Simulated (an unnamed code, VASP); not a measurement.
## Ge71P (amorphous Ge at 4.34 g/cm^3): VASP beside the unnamed code

Wanted: the spread between two codes on one cell, functional and k mesh. Of the first pair: The structure shown is the start of the unnamed-code relaxation below; VASP solves that cell, so the two are compared at the walk's first step.

Main program and level: unnamed code; plane waves, with VASP 6.6.1 beside it; PBE.

### 1. Set-up

The cell holds 72 atoms: 71 Ge and 1 P. Its edges and angles: a = 12.598 Å, b = 12.598 Å, c = 12.598 Å, α = 90.0°, β = 90.0°, γ = 90.0°. It derives from Ge (amorphous Ge at 4.34 g/cm^3). As first built, before any earlier steps moved the atoms or strained the cell (in the runner's words): 72 atoms (72 Ge) placed at random at 4.34 g/cm^3, melted at 3500 K for 10 ps at fixed volume with the Tersoff potential (Tersoff, Phys. Rev. B 39, 5566 (1989)). Quenched from 3500 K to 300 K at 20 K/ps and fixed volume, annealed at 800 K for 20 ps, held 5 ps, then minimised at fixed cell. Nearest the centre at fractional (0.875, 0.480, 0.824): P72 at 0.00 Å, Ge28 at 2.48 Å, Ge57 at 2.60 Å, Ge11 at 2.63 Å, Ge67 at 2.64 Å, Ge65 at 3.47 Å, Ge54 at 3.67 Å, Ge26 at 3.82 Å.

### 2. The unnamed code: relaxation, PBE

The unnamed code runs on its default PAW (the set named soft_2) files.

The two programs are compared at the cell with which this relaxation starts, whose forces are those of its first step.

The input, input.yaml:

```yaml
crystal:
  lattice:
    - [12.598, 0.0, 0.0]
    - [0.0, 12.598, 0.0]
    - [0.0, 0.0, 12.598]
  atoms:
    - { symbol: Ge, position: [0.236, 0.46324, 0.33875] }
    - { symbol: Ge, position: [0.61219, 0.66643, 0.11292] }
    - { symbol: Ge, position: [0.96774, 0.91581, 0.02484] }
    - { symbol: Ge, position: [0.06775, 0.19265, 0.02608] }
    - { symbol: Ge, position: [0.1372, 0.69082, 0.59347] }
    - { symbol: Ge, position: [0.15397, 0.88966, 0.61453] }
    - { symbol: Ge, position: [0.70349, 0.1617, 0.68169] }
    - { symbol: Ge, position: [0.63966, 0.57109, 0.38463] }
    - { symbol: Ge, position: [0.9918, 0.19596, 0.32553] }
    - { symbol: Ge, position: [0.91135, 0.8229, 0.85923] }
    - { symbol: Ge, position: [0.01589, 0.3669, 0.92872], spin: 0.6 }
    - { symbol: Ge, position: [0.69424, 0.74921, 0.46256] }
    - { symbol: Ge, position: [0.71689, 0.71128, 0.65382] }
    - { symbol: Ge, position: [0.91498, 0.36827, 0.38965] }
    - { symbol: Ge, position: [0.04045, 0.51096, 0.36174] }
    - { symbol: Ge, position: [0.9227, 0.51397, 0.19034] }
    - { symbol: Ge, position: [0.64107, 0.95044, 0.0504] }
    - { symbol: Ge, position: [0.55229, 0.46692, 0.04149] }
    - { symbol: Ge, position: [0.63249, 0.77625, 0.94505] }
    - { symbol: Ge, position: [0.96527, 0.63686, 0.5033] }
    - { symbol: Ge, position: [0.7304, 0.84647, 0.79157] }
    - { symbol: Ge, position: [0.82026, 0.993, 0.13158] }
    - { symbol: Ge, position: [0.99416, 0.9406, 0.72337] }
    - { symbol: Ge, position: [0.51661, 0.7276, 0.64659] }
    - { symbol: Ge, position: [0.27909, 0.58407, 0.49379] }
    - { symbol: Ge, position: [0.72878, 0.21856, 0.87285] }
    - { symbol: Ge, position: [0.15516, 0.63959, 0.7865] }
    - { symbol: Ge, position: [0.97706, 0.63907, 0.87996], spin: 0.6 }
    - { symbol: Ge, position: [0.54784, 0.85198, 0.19519] }
    - { symbol: Ge, position: [0.28796, 0.00069, 0.3461] }
    - { symbol: Ge, position: [0.77291, 0.6359, 0.23353] }
    - { symbol: Ge, position: [0.89352, 0.09379, 0.63762] }
    - { symbol: Ge, position: [0.88069, 0.76008, 0.35353] }
    - { symbol: Ge, position: [0.25876, 0.02714, 0.91348] }
    - { symbol: Ge, position: [0.04776, 0.61752, 0.0635] }
    - { symbol: Ge, position: [0.6123, 0.9098, 0.37507] }
    - { symbol: Ge, position: [0.178, 0.47468, 0.99665] }
    - { symbol: Ge, position: [0.11398, 0.93276, 0.42515] }
    - { symbol: Ge, position: [0.94489, 0.04714, 0.44424] }
    - { symbol: Ge, position: [0.90626, 0.17443, 0.14255] }
    - { symbol: Ge, position: [0.25155, 0.85982, 0.03418] }
    - { symbol: Ge, position: [0.27425, 0.48044, 0.82071] }
    - { symbol: Ge, position: [0.29896, 0.30513, 0.44685] }
    - { symbol: Ge, position: [0.47743, 0.69701, 0.8407] }
    - { symbol: Ge, position: [0.74418, 0.42907, 0.48864] }
    - { symbol: Ge, position: [0.46111, 0.03386, 0.45464] }
    - { symbol: Ge, position: [0.60522, 0.00047, 0.75185] }
    - { symbol: Ge, position: [0.48908, 0.23718, 0.39455] }
    - { symbol: Ge, position: [0.3036, 0.92523, 0.7415] }
    - { symbol: Ge, position: [0.47435, 0.49794, 0.85501] }
    - { symbol: Ge, position: [0.5011, 0.42727, 0.65954] }
    - { symbol: Ge, position: [0.80817, 0.94808, 0.33002] }
    - { symbol: P, position: [0.87498, 0.4801, 0.82436], spin: 0.6 }
    - { symbol: Ge, position: [0.29273, 0.76398, 0.86339] }
    - { symbol: Ge, position: [0.936, 0.19508, 0.82348] }
    - { symbol: Ge, position: [0.39097, 0.12033, 0.05451] }
    - { symbol: Ge, position: [0.29683, 0.42091, 0.14936] }
    - { symbol: Ge, position: [0.83264, 0.54352, 0.63235], spin: 0.6 }
    - { symbol: Ge, position: [0.19952, 0.17908, 0.32726] }
    - { symbol: Ge, position: [0.23475, 0.22845, 0.13763] }
    - { symbol: Ge, position: [0.05775, 0.04057, 0.89355] }
    - { symbol: Ge, position: [0.57324, 0.0959, 0.93003] }
    - { symbol: Ge, position: [0.46691, 0.92322, 0.62885] }
    - { symbol: Ge, position: [0.37233, 0.94475, 0.1675] }
    - { symbol: Ge, position: [0.60959, 0.29166, 0.5555] }
    - { symbol: Ge, position: [0.87216, 0.36135, 0.07292] }
    - { symbol: Ge, position: [0.3012, 0.42282, 0.62151] }
    - { symbol: Ge, position: [0.72277, 0.4064, 0.94746], spin: 0.6 }
    - { symbol: Ge, position: [0.4769, 0.30743, 0.16211] }
    - { symbol: Ge, position: [0.47793, 0.57832, 0.52068] }
    - { symbol: Ge, position: [0.09148, 0.75896, 0.32904] }
    - { symbol: Ge, position: [0.08848, 0.80167, 0.12888] }
magnetization:
  spin_polarized: true
kpoints:
  mp_grid: { grid: [1, 1, 1] }
hamiltonian:
  xc: pbe
scf:
  occupations: { method: fermi_dirac, width: 0.025 }
  lower_state_search: "off"
output:
  forces: true
  eigenvalues: true
relax:
  f_tol: 0.05
  max_steps: 90
```

Run with:

```sh
> dft run input.yaml --threads 8 --pin off --max-ram 15872MiB --backend cpu --events-out ev --progress --plain --runs-dir out
```

Numbers of over 12 decimals in the logs are rounded to 6 here.

What it wrote:

```text
Engine: dft, x86_64-unknown-linux-gnu
Pseudopotentials: kind: paw
Pseudopotential: Ge, paw, valence charge 14, recommended cutoff 420 eV (normal), Ge.paw
Pseudopotential: P, paw, valence charge 5, recommended cutoff 420 eV (normal), P.paw
Functional definition: PBE
  parameter kappa = 0.804
  parameter beta = 0.066725
  exchange = pbe_x(kappa = kappa, mu = beta*pi^2/3)
  correlation = pbe_c(beta = beta)
Crystal: 72 atoms, lattice volume = 1999.424 Å³
Basis set: ecut = 420 eV, 39127 PW (Γ), exchange–correlation on 180×180×180 points (8 copies of the dense FFT grid, shifted against one another)
Bands: 602, of which v1, the nominal top of the filled ones, is band 500 counted from 1 (499 counted from 0)
Symmetry: 1 space group operations
Space group: P1 (ITA 1), of the structure as read, at distance tolerance 1.3e-4 Å
Magnetic group: BNS 1.1 (UNI 1), of the structure as read, at distance tolerance 1.3e-4 Å
k-points: 1
Non-local potential: Ge, projectors of the file, l = 0: 2, l = 1: 2, l = 2: 3, l = 3: 1
Non-local potential: P, projectors of the file, l = 0: 2, l = 1: 2, l = 2: 2
PAW form: soft (Blöchl's): semilocal exchange-correlation on the pseudo side does not see the compensation charge
PAW one-centre angular grid: Ge, 590 points (default); XC on 64 Gauss nodes
PAW one-centre angular grid: P, 110 points (default); XC on 64 Gauss nodes
Initial density: superposition of atomic densities (chi_scale 0.1, normalization cell)
Starting moments: Σ|m| = 3 μB on 5 of 72 sites
Initial wavefunctions: pseudopotential atomic-orbital guess
Functional: x = pbe(κ = 0.804, μ = 0.219515), c = pbe(β = 0.066725)
iter 1 solved again at ethr=1.76e-3 eV; its pass at ethr=3.10e-3 eV (dr2=1.76e1 eV) is discarded
SCF iter   1: F=—  HF=-305683.935389 eV  |F-HF|=—  |Δ(HF+E_count)|=         —  Δρ=1.80e-2 (↑1.76e-2 ↓1.80e-2)  dr2=1.76e1  dr2_m=2.84e0  M=0.478 μB ∫|m|=0.658 μB  β_m=0.30  ethr=1.76e-3  ⟨swp⟩=2.0  Hψ=5810  notcnv=0
preconditioner: auto → Kerker (q_TF=auto, 2.430 Å⁻¹)  [metal: Δε(μ)=0.050 eV  Ē_g=21.726 eV  σ=0.025 eV  W_gap=0.44  n_scr=460 (ndim 8)  ℏωp=26.2 eV  f_vac=0.131  D(μ)=22.10/eV (n_scr^D=92)]
spin=Collinear: Kerker preconditioning applied to the charge; magnetization (m = ρ↑ − ρ↓) channel mixes plain (no charge-response kernel on spin).
SCF iter   2: F=—  HF=-305683.375500 eV  |F-HF|=—  |Δ(HF+E_count)|=   5.60e-1  Δρ=1.36e-2 (↑1.32e-2 ↓1.36e-2)  dr2=1.22e1  dr2_m=1.42e0  M=0.415 μB ∫|m|=0.570 μB  β_m=0.30  ethr=1.76e-3  ⟨swp⟩=1.0  Hψ=1204  notcnv=0
SCF iter   3: F=—  HF=-305681.458790 eV  |F-HF|=—  |Δ(HF+E_count)|=    1.92e0  Δρ=6.72e-3 (↑6.58e-3 ↓6.72e-3)  dr2=1.41e0  dr2_m=7.03e-1  M=0.296 μB ∫|m|=0.458 μB  β_m=0.30  ethr=1.22e-3  ⟨swp⟩=6.0  Hψ=1668  notcnv=0
SCF iter   4: F=—  HF=-305681.456559 eV  |F-HF|=—  |Δ(HF+E_count)|=   2.23e-3  Δρ=4.80e-3 (↑4.80e-3 ↓4.77e-3)  dr2=9.53e-1  dr2_m=3.49e-1  M=0.271 μB ∫|m|=0.405 μB  β_m=0.30  ethr=1.41e-4  ⟨swp⟩=2.0  Hψ=1434  notcnv=0  defer=167
SCF iter   5: F=—  HF=-305681.505000 eV  |F-HF|=—  |Δ(HF+E_count)|=   4.84e-2  Δρ=3.33e-3 (↑3.33e-3 ↓3.14e-3)  dr2=2.58e-1  dr2_m=1.74e-1  M=0.259 μB ∫|m|=0.368 μB  β_m=0.30  ethr=9.54e-5  ⟨swp⟩=2.0  Hψ=2072  notcnv=0  defer=168
SCF iter   6: F=—  HF=-305681.505138 eV  |F-HF|=—  |Δ(HF+E_count)|=   1.38e-4  Δρ=2.42e-3 (↑2.20e-3 ↓2.42e-3)  dr2=1.22e-1  dr2_m=8.67e-2  M=0.228 μB ∫|m|=0.324 μB  β_m=0.30  ethr=2.58e-5  ⟨swp⟩=2.0  Hψ=2072  notcnv=0  defer=168
SCF iter   7: F=—  HF=-305681.550735 eV  |F-HF|=—  |Δ(HF+E_count)|=   4.56e-2  Δρ=1.75e-3 (↑1.58e-3 ↓1.75e-3)  dr2=7.59e-2  dr2_m=4.33e-2  M=0.206 μB ∫|m|=0.290 μB  β_m=0.30  ethr=1.22e-5  ⟨swp⟩=2.0  Hψ=1218  notcnv=0  defer=168
Mixer restart at iter 7: flushing history
spin-set hold released at iteration 7 (site moments contracting): the magnetisation degrees of freedom join the quasi-Newton model from the next iteration; the mixer history was flushed
SCF iter   8: F=—  HF=-305681.560037 eV  |F-HF|=—  |Δ(HF+E_count)|=   9.30e-3  Δρ=1.22e-3 (↑1.15e-3 ↓1.22e-3)  dr2=6.38e-2  dr2_m=2.17e-2  M=0.187 μB ∫|m|=0.262 μB  β_m=0.62  ethr=7.60e-6  ⟨swp⟩=2.0  Hψ=1093  notcnv=0  defer=168
SCF iter   9: F=—  HF=-305681.594908 eV  |F-HF|=—  |Δ(HF+E_count)|=   3.49e-2  Δρ=2.69e-4 (↑2.61e-4 ↓2.69e-4)  dr2=3.49e-2  dr2_m=1.95e-4  M=0.126 μB ∫|m|=0.171 μB  β_m=0.66  ethr=6.39e-6  ⟨swp⟩=2.0  Hψ=1218  notcnv=0  defer=168
SCF iter  10: F=—  HF=-305681.607705 eV  |F-HF|=—  |Δ(HF+E_count)|=   1.28e-2  Δρ=1.90e-4 (↑1.83e-4 ↓1.90e-4)  dr2=2.32e-2  dr2_m=1.19e-4  M=0.092 μB ∫|m|=0.123 μB  β_m=0.83  ethr=3.50e-6  ⟨swp⟩=2.0  Hψ=1318  notcnv=0  defer=168
SCF iter  11: F=—  HF=-305681.623849 eV  |F-HF|=—  |Δ(HF+E_count)|=   1.61e-2  Δρ=9.92e-5 (↑9.92e-5 ↓9.66e-5)  dr2=3.77e-3  dr2_m=3.27e-5  M=-0.005 μB ∫|m|=0.034 μB  β_m=0.92  ethr=2.33e-6  ⟨swp⟩=2.0  Hψ=1362  notcnv=0  defer=168
[...]
--- Relaxed structure (10 steps of the walk, 10 accepted, 0 SCFs on fresh bases) ---
  F+E_penalty+E_count = -305681.94767222 eV   max|allowed force component| = 3.668e-2 eV/Å
  atoms:
    - { symbol: Ge, position: [0.251513, 0.479119, 0.329229] }
    - { symbol: Ge, position: [0.604955, 0.664429, 0.121046] }
    - { symbol: Ge, position: [0.957074, 0.900197, 0.027037] }
    - { symbol: Ge, position: [0.100088, 0.198371, 0.012317] }
    - { symbol: Ge, position: [0.135768, 0.687833, 0.603697] }
    - { symbol: Ge, position: [0.150638, 0.885291, 0.615602] }
    - { symbol: Ge, position: [0.703841, 0.154274, 0.671862] }
    - { symbol: Ge, position: [0.643451, 0.575150, 0.393132] }
    - { symbol: Ge, position: [0.994292, 0.204300, 0.319269] }
    - { symbol: Ge, position: [0.903943, 0.813168, 0.856433] }
    - { symbol: Ge, position: [0.019468, 0.359618, 0.904903] }
    - { symbol: Ge, position: [0.691599, 0.756736, 0.467288] }
    - { symbol: Ge, position: [0.708859, 0.717672, 0.656292] }
    - { symbol: Ge, position: [0.928502, 0.383509, 0.383824] }
    - { symbol: Ge, position: [0.056178, 0.531515, 0.367249] }
    - { symbol: Ge, position: [0.910045, 0.492939, 0.196383] }
    - { symbol: Ge, position: [0.640899, 0.950747, 0.055810] }
    - { symbol: Ge, position: [0.547439, 0.466020, 0.039960] }
    - { symbol: Ge, position: [0.623975, 0.775180, 0.951604] }
    - { symbol: Ge, position: [0.963551, 0.641509, 0.514880] }
    - { symbol: Ge, position: [0.720865, 0.845965, 0.799069] }
    - { symbol: Ge, position: [0.822569, 0.994722, 0.134058] }
    - { symbol: Ge, position: [0.990313, 0.933629, 0.723724] }
    - { symbol: Ge, position: [0.508764, 0.728143, 0.654013] }
[...]
- { symbol: P, position: [0.873902, 0.481490, 0.813854] }
[...]
- { symbol: Ge, position: [0.615631, 0.292629, 0.553380] }
    - { symbol: Ge, position: [0.881597, 0.349210, 0.056570] }
    - { symbol: Ge, position: [0.311429, 0.424449, 0.610290] }
    - { symbol: Ge, position: [0.727766, 0.408894, 0.937079] }
    - { symbol: Ge, position: [0.474468, 0.290154, 0.165588] }
    - { symbol: Ge, position: [0.478325, 0.577922, 0.524792] }
    - { symbol: Ge, position: [0.079128, 0.759041, 0.328828] }
    - { symbol: Ge, position: [0.083851, 0.788405, 0.127329] }
```

The job ended after 8.6 min (8 threads of Intel Xeon at 2.70GHz, shared host; peak memory 5.8 GiB).

Reading the cycles: dr2 is the Hartree energy of the density residual (eV), the measure of convergence; HF is the Harris–Foulkes estimate of the energy, which meets the free energy F at convergence.

### 3. VASP: single point, PBE, start cell, pair 1

The same cell, functional, mesh and smearing now go to VASP, with its own data sets.

Lines of VASP's logs that name or quote its potential files are left out.

The input, INCAR:

```
SYSTEM = Ge71P
PREC = Accurate
ENCUT = 410
EDIFF = 1E-06
NELM = 200
ISMEAR = -1
SIGMA = 0.025
LREAL = Auto
ALGO = Normal
GGA = PE
NBANDS = 584
ISPIN = 2
MAGMOM = -0 -0 -0 0 0 0 0 -0 -0 0 0 -0 0 -0 -0 0 0 -0 0 -0 -0 -0 -0 -0 0 -0 -0 -0 -0 -0 -0 -0 -0 -0 -0 -0 0 -0 -0 0 -0 -0 0 -0 -0 -0 -0 -0 -0 0 -0 -0 -0 0 -0 -0 -0 -0 -0 -0 -0 -0 -0 -0 0 -0 -0 -0 -0 -0 -0 0
LORBIT = 11
LWAVE = .FALSE.
LCHARG = .FALSE.
ISIF = 2
LASPH = .TRUE.
GGA_COMPAT = .FALSE.
NCORE = 2
```

The input, POSCAR:

```
Ge71P
1.0
   12.5980000000      0.0000000000      0.0000000000
    0.0000000000     12.5980000000      0.0000000000
    0.0000000000      0.0000000000     12.5980000000
Ge P
71 1
Direct
    0.2359977774      0.4632401969      0.3387521829
    0.6121924115      0.6664311796      0.1129226861
    0.9677409113      0.9158120337      0.0248372758
    0.0677488490      0.1926496269      0.0260835053
    0.1371963804      0.6908239403      0.5934672170
    0.1539688839      0.8896570884      0.6145261153
    0.7034926179      0.1617002699      0.6816875695
    0.6396570884      0.5710906493      0.3846324813
    0.9918002858      0.1959596761      0.3255278616
    0.9113510081      0.8229004604      0.8592316241
    0.0158914113      0.3668995079      0.9287188443
    0.6942371805      0.7492062232      0.4625575488
    0.7168915701      0.7112795682      0.6538180664
    0.9149785680      0.3682727417      0.3896491507
    0.0404508652      0.5109620575      0.3617399587
    0.9227020162      0.5139704715      0.1903397365
    0.6410700111      0.9504365772      0.0503968884
    0.5522860772      0.4669233212      0.0414907128
    0.6324892840      0.7762501984      0.9450468328
    0.9652722654      0.6368629941      0.5033021114
    0.7304016511      0.8464676933      0.7915700905
    0.8202571837      0.9929988887      0.1315764407
    0.9941578028      0.9406016828      0.7233687887
    0.5166137482      0.7275996190      0.6465867598
    0.2790919194      0.5840688998      0.4937926655
    0.7287823464      0.2185585013      0.8728528338
    0.1551595491      0.6395935863      0.7864978568
    0.9770598508      0.6390696936      0.8799571361
    0.5478409271      0.8519765042      0.1951897127
    0.2879584061      0.0006905858      0.3461025560
    0.7729083982      0.6359025242      0.2335291316
    0.8935227814      0.0937926655      0.6376170821
    0.8806874107      0.7600809652      0.3535323067
    0.2587632958      0.0271392284      0.9134783299
    0.0477615495      0.6175186538      0.0635021432
    0.6123035402      0.9098031434      0.3750674710
    0.1779965074      0.4746785204      0.9966502619
    0.1139784093      0.9327591681      0.4251468487
    0.9448880775      0.0471424036      0.4442371805
    0.9062628989      0.1744324496      0.1425464359
    0.2515478647      0.8598190189      0.0341800286
    0.2742498809      0.4804413399      0.8207096365
    0.2989601524      0.3051277981      0.4468487061
    0.4774329259      0.6970074615      0.8406969360
    0.7441816161      0.4290681060      0.4886410541
    0.4611128751      0.0338625179      0.4546435942
    0.6052230513      0.0004683283      0.7518494999
    0.4890776314      0.2371805048      0.3945467535
    0.3036037466      0.9252262264      0.7414986506
    0.4743530719      0.4979361803      0.8550087315
    0.5011033497      0.4272662327      0.6595411970
    0.8081679632      0.9480790602      0.3300206382
    0.2927290046      0.7639784093      0.8633910144
    0.9359977774      0.1950785839      0.8234799174
    0.3909668201      0.1203286236      0.0545086522
    0.2968328306      0.4209080806      0.1493570408
    0.8326401016      0.5435227814      0.6323464042
    0.1995237339      0.1790760438      0.3272582950
    0.2347515479      0.2284489602      0.1376329576
    0.0577472615      0.0405699317      0.8935465947
    0.5732417844      0.0958961740      0.9300285760
    0.4669074456      0.9232179711      0.6288537863
    0.3723289411      0.9447531354      0.1675027782
    0.6095888236      0.2916574059      0.5555008732
    0.8721622480      0.3613510081      0.0729163359
    0.3011986030      0.4228210827      0.6215113510
    0.7227734561      0.4063978409      0.9474599143
    0.4769010954      0.3074297508      0.1621130338
    0.4779330052      0.5783219559      0.5206778854
    0.0914827750      0.7589617400      0.3290363550
    0.0884822988      0.8016669313      0.1288775996
    0.8749801556      0.4801000159      0.8243610097
```

The input, KPOINTS:

```
Automatic mesh
0
Gamma
1 1 1
0 0 0
```

PAW data sets: Ge_d and P (PBE family, release 64).

Run with:

```sh
> mpirun -np 8 vasp_gam
```

What it wrote:

```text
[banner, memory and clock lines left out]
running    8 mpi-ranks, on    1 nodes
[...]
LDA part: xc-table for (Slater+PW92), standard interpolation
 POSCAR, INCAR and KPOINTS ok, starting setup
[...]
entering main loop
       N       E                     dE             d eps       ncg     rms          rms(c)
DAV:   1     0.187000437905E+05    0.18700E+05   -0.37341E+05  2408   0.454E+03
DAV:   2     0.424980562667E+04   -0.14450E+05   -0.14010E+05  2344   0.104E+03
DAV:   3     0.493905667393E+03   -0.37559E+04   -0.35903E+04  2432   0.289E+02
DAV:   4    -0.237655246670E+03   -0.73156E+03   -0.67844E+03  2656   0.123E+02
[...]
DAV:  18    -0.308232299797E+03   -0.24026E-05   -0.88904E-06  2360   0.294E-02    0.192E-03
DAV:  19    -0.308232301954E+03   -0.21566E-05   -0.16055E-05  2288   0.119E-02    0.178E-03
DAV:  20    -0.308232302132E+03   -0.17896E-06   -0.10967E-06  1312   0.106E-02
   1 F= -.30823230E+03 E0= -.30821064E+03  d E =-.433235E-01  mag=    -0.0006
```

From OUTCAR (step 3):

```text
  FREE ENERGIE OF THE ION-ELECTRON SYSTEM (eV)
  ---------------------------------------------------
  free  energy   TOTEN  =      -308.2323021325 eV

  energy  without entropy=     -308.1889786026  energy(sigma->0) =     -308.21064037

 magnetization (x)
# of ion       s       p       d       tot
------------------------------------------
    1        0.000  -0.000   0.000  -0.000
    2       -0.000   0.000  -0.000  -0.000
    3       -0.000  -0.000   0.000  -0.000
    4        0.000  -0.000  -0.000  -0.000
    5       -0.000  -0.000  -0.000  -0.000
    6       -0.000  -0.000  -0.000  -0.000
    7        0.000  -0.000  -0.000  -0.000
    8       -0.000  -0.000  -0.000  -0.000
    9       -0.000   0.000  -0.000  -0.000
   10       -0.000  -0.000  -0.000  -0.000
   11       -0.000  -0.000  -0.000  -0.000
   12       -0.000   0.000  -0.000  -0.000
   13       -0.000  -0.000  -0.000  -0.000
[...]
--------------------------------------------------
tot         -0.000  -0.000  -0.000  -0.000

[... 1 further part left out ...]
```

This run allows spin, but its moments start at zero, where symmetry between the spins tends to hold them. Its electron count is odd, so without a moment it is a metal by construction.

### 4. Side by side

Known differences besides the potentials themselves: the cutoff is 420 eV in the unnamed code and 410 eV in VASP (PREC = Accurate, projectors in real space). Total energies have different zeros and are not compared.

Forces on 9 of the 72 atoms, those with the largest forces and the largest differences (eV/Å; atoms numbered as in POSCAR):

```tsv
atom	unnamed code x, y, z	VASP x, y, z
Ge11	-0.258, 0.090, -0.151	-0.255, 0.092, -0.151
Ge12	0.040, 0.019, 0.028	0.041, 0.022, 0.035
Ge20	0.120, 0.155, 0.003	0.118, 0.155, 0.004
Ge21	0.005, -0.025, -0.033	0.008, -0.032, -0.033
Ge26	0.154, 0.017, -0.113	0.152, 0.019, -0.110
Ge28	-0.377, -0.498, -0.044	-0.383, -0.503, -0.042
Ge57	0.025, 0.013, 0.403	0.027, 0.012, 0.404
Ge67	0.320, 0.086, -0.212	0.319, 0.085, -0.214
P72	0.326, 0.274, 0.044	0.329, 0.278, 0.042
```

The forces differ by 2.2 meV/Å r.m.s., which is 2.6 % of the r.m.s. force of 0.085 eV/Å (both taken over all components). Moments aren't recorded for both runs of this pair, so they may hold unlike magnetic states.

### 5. The unnamed code: relaxation, PBE

This run makes the geometry at which the two programs are then compared.

The structure compared here is the end of the unnamed-code relaxation.

This is the run of step 2 again, met here at its other cell.

(Part 1 of 2 ends here.)

[Lines on the potential files, build, host, timing and source positions are cut from VASP's logs without a mark.]

[Logs are printed without paths, hosts, clocks, repeated set-up lines and the standing remarks that a program may print on its own settings, such as how far it seeks lower states.]

[Hosts, paths, dates, database ids (printed as entryN), source tags and the programs' standing remarks are cut or masked in the printed files.]

[VASP runs that did not converge can be left out without a line of their own.]
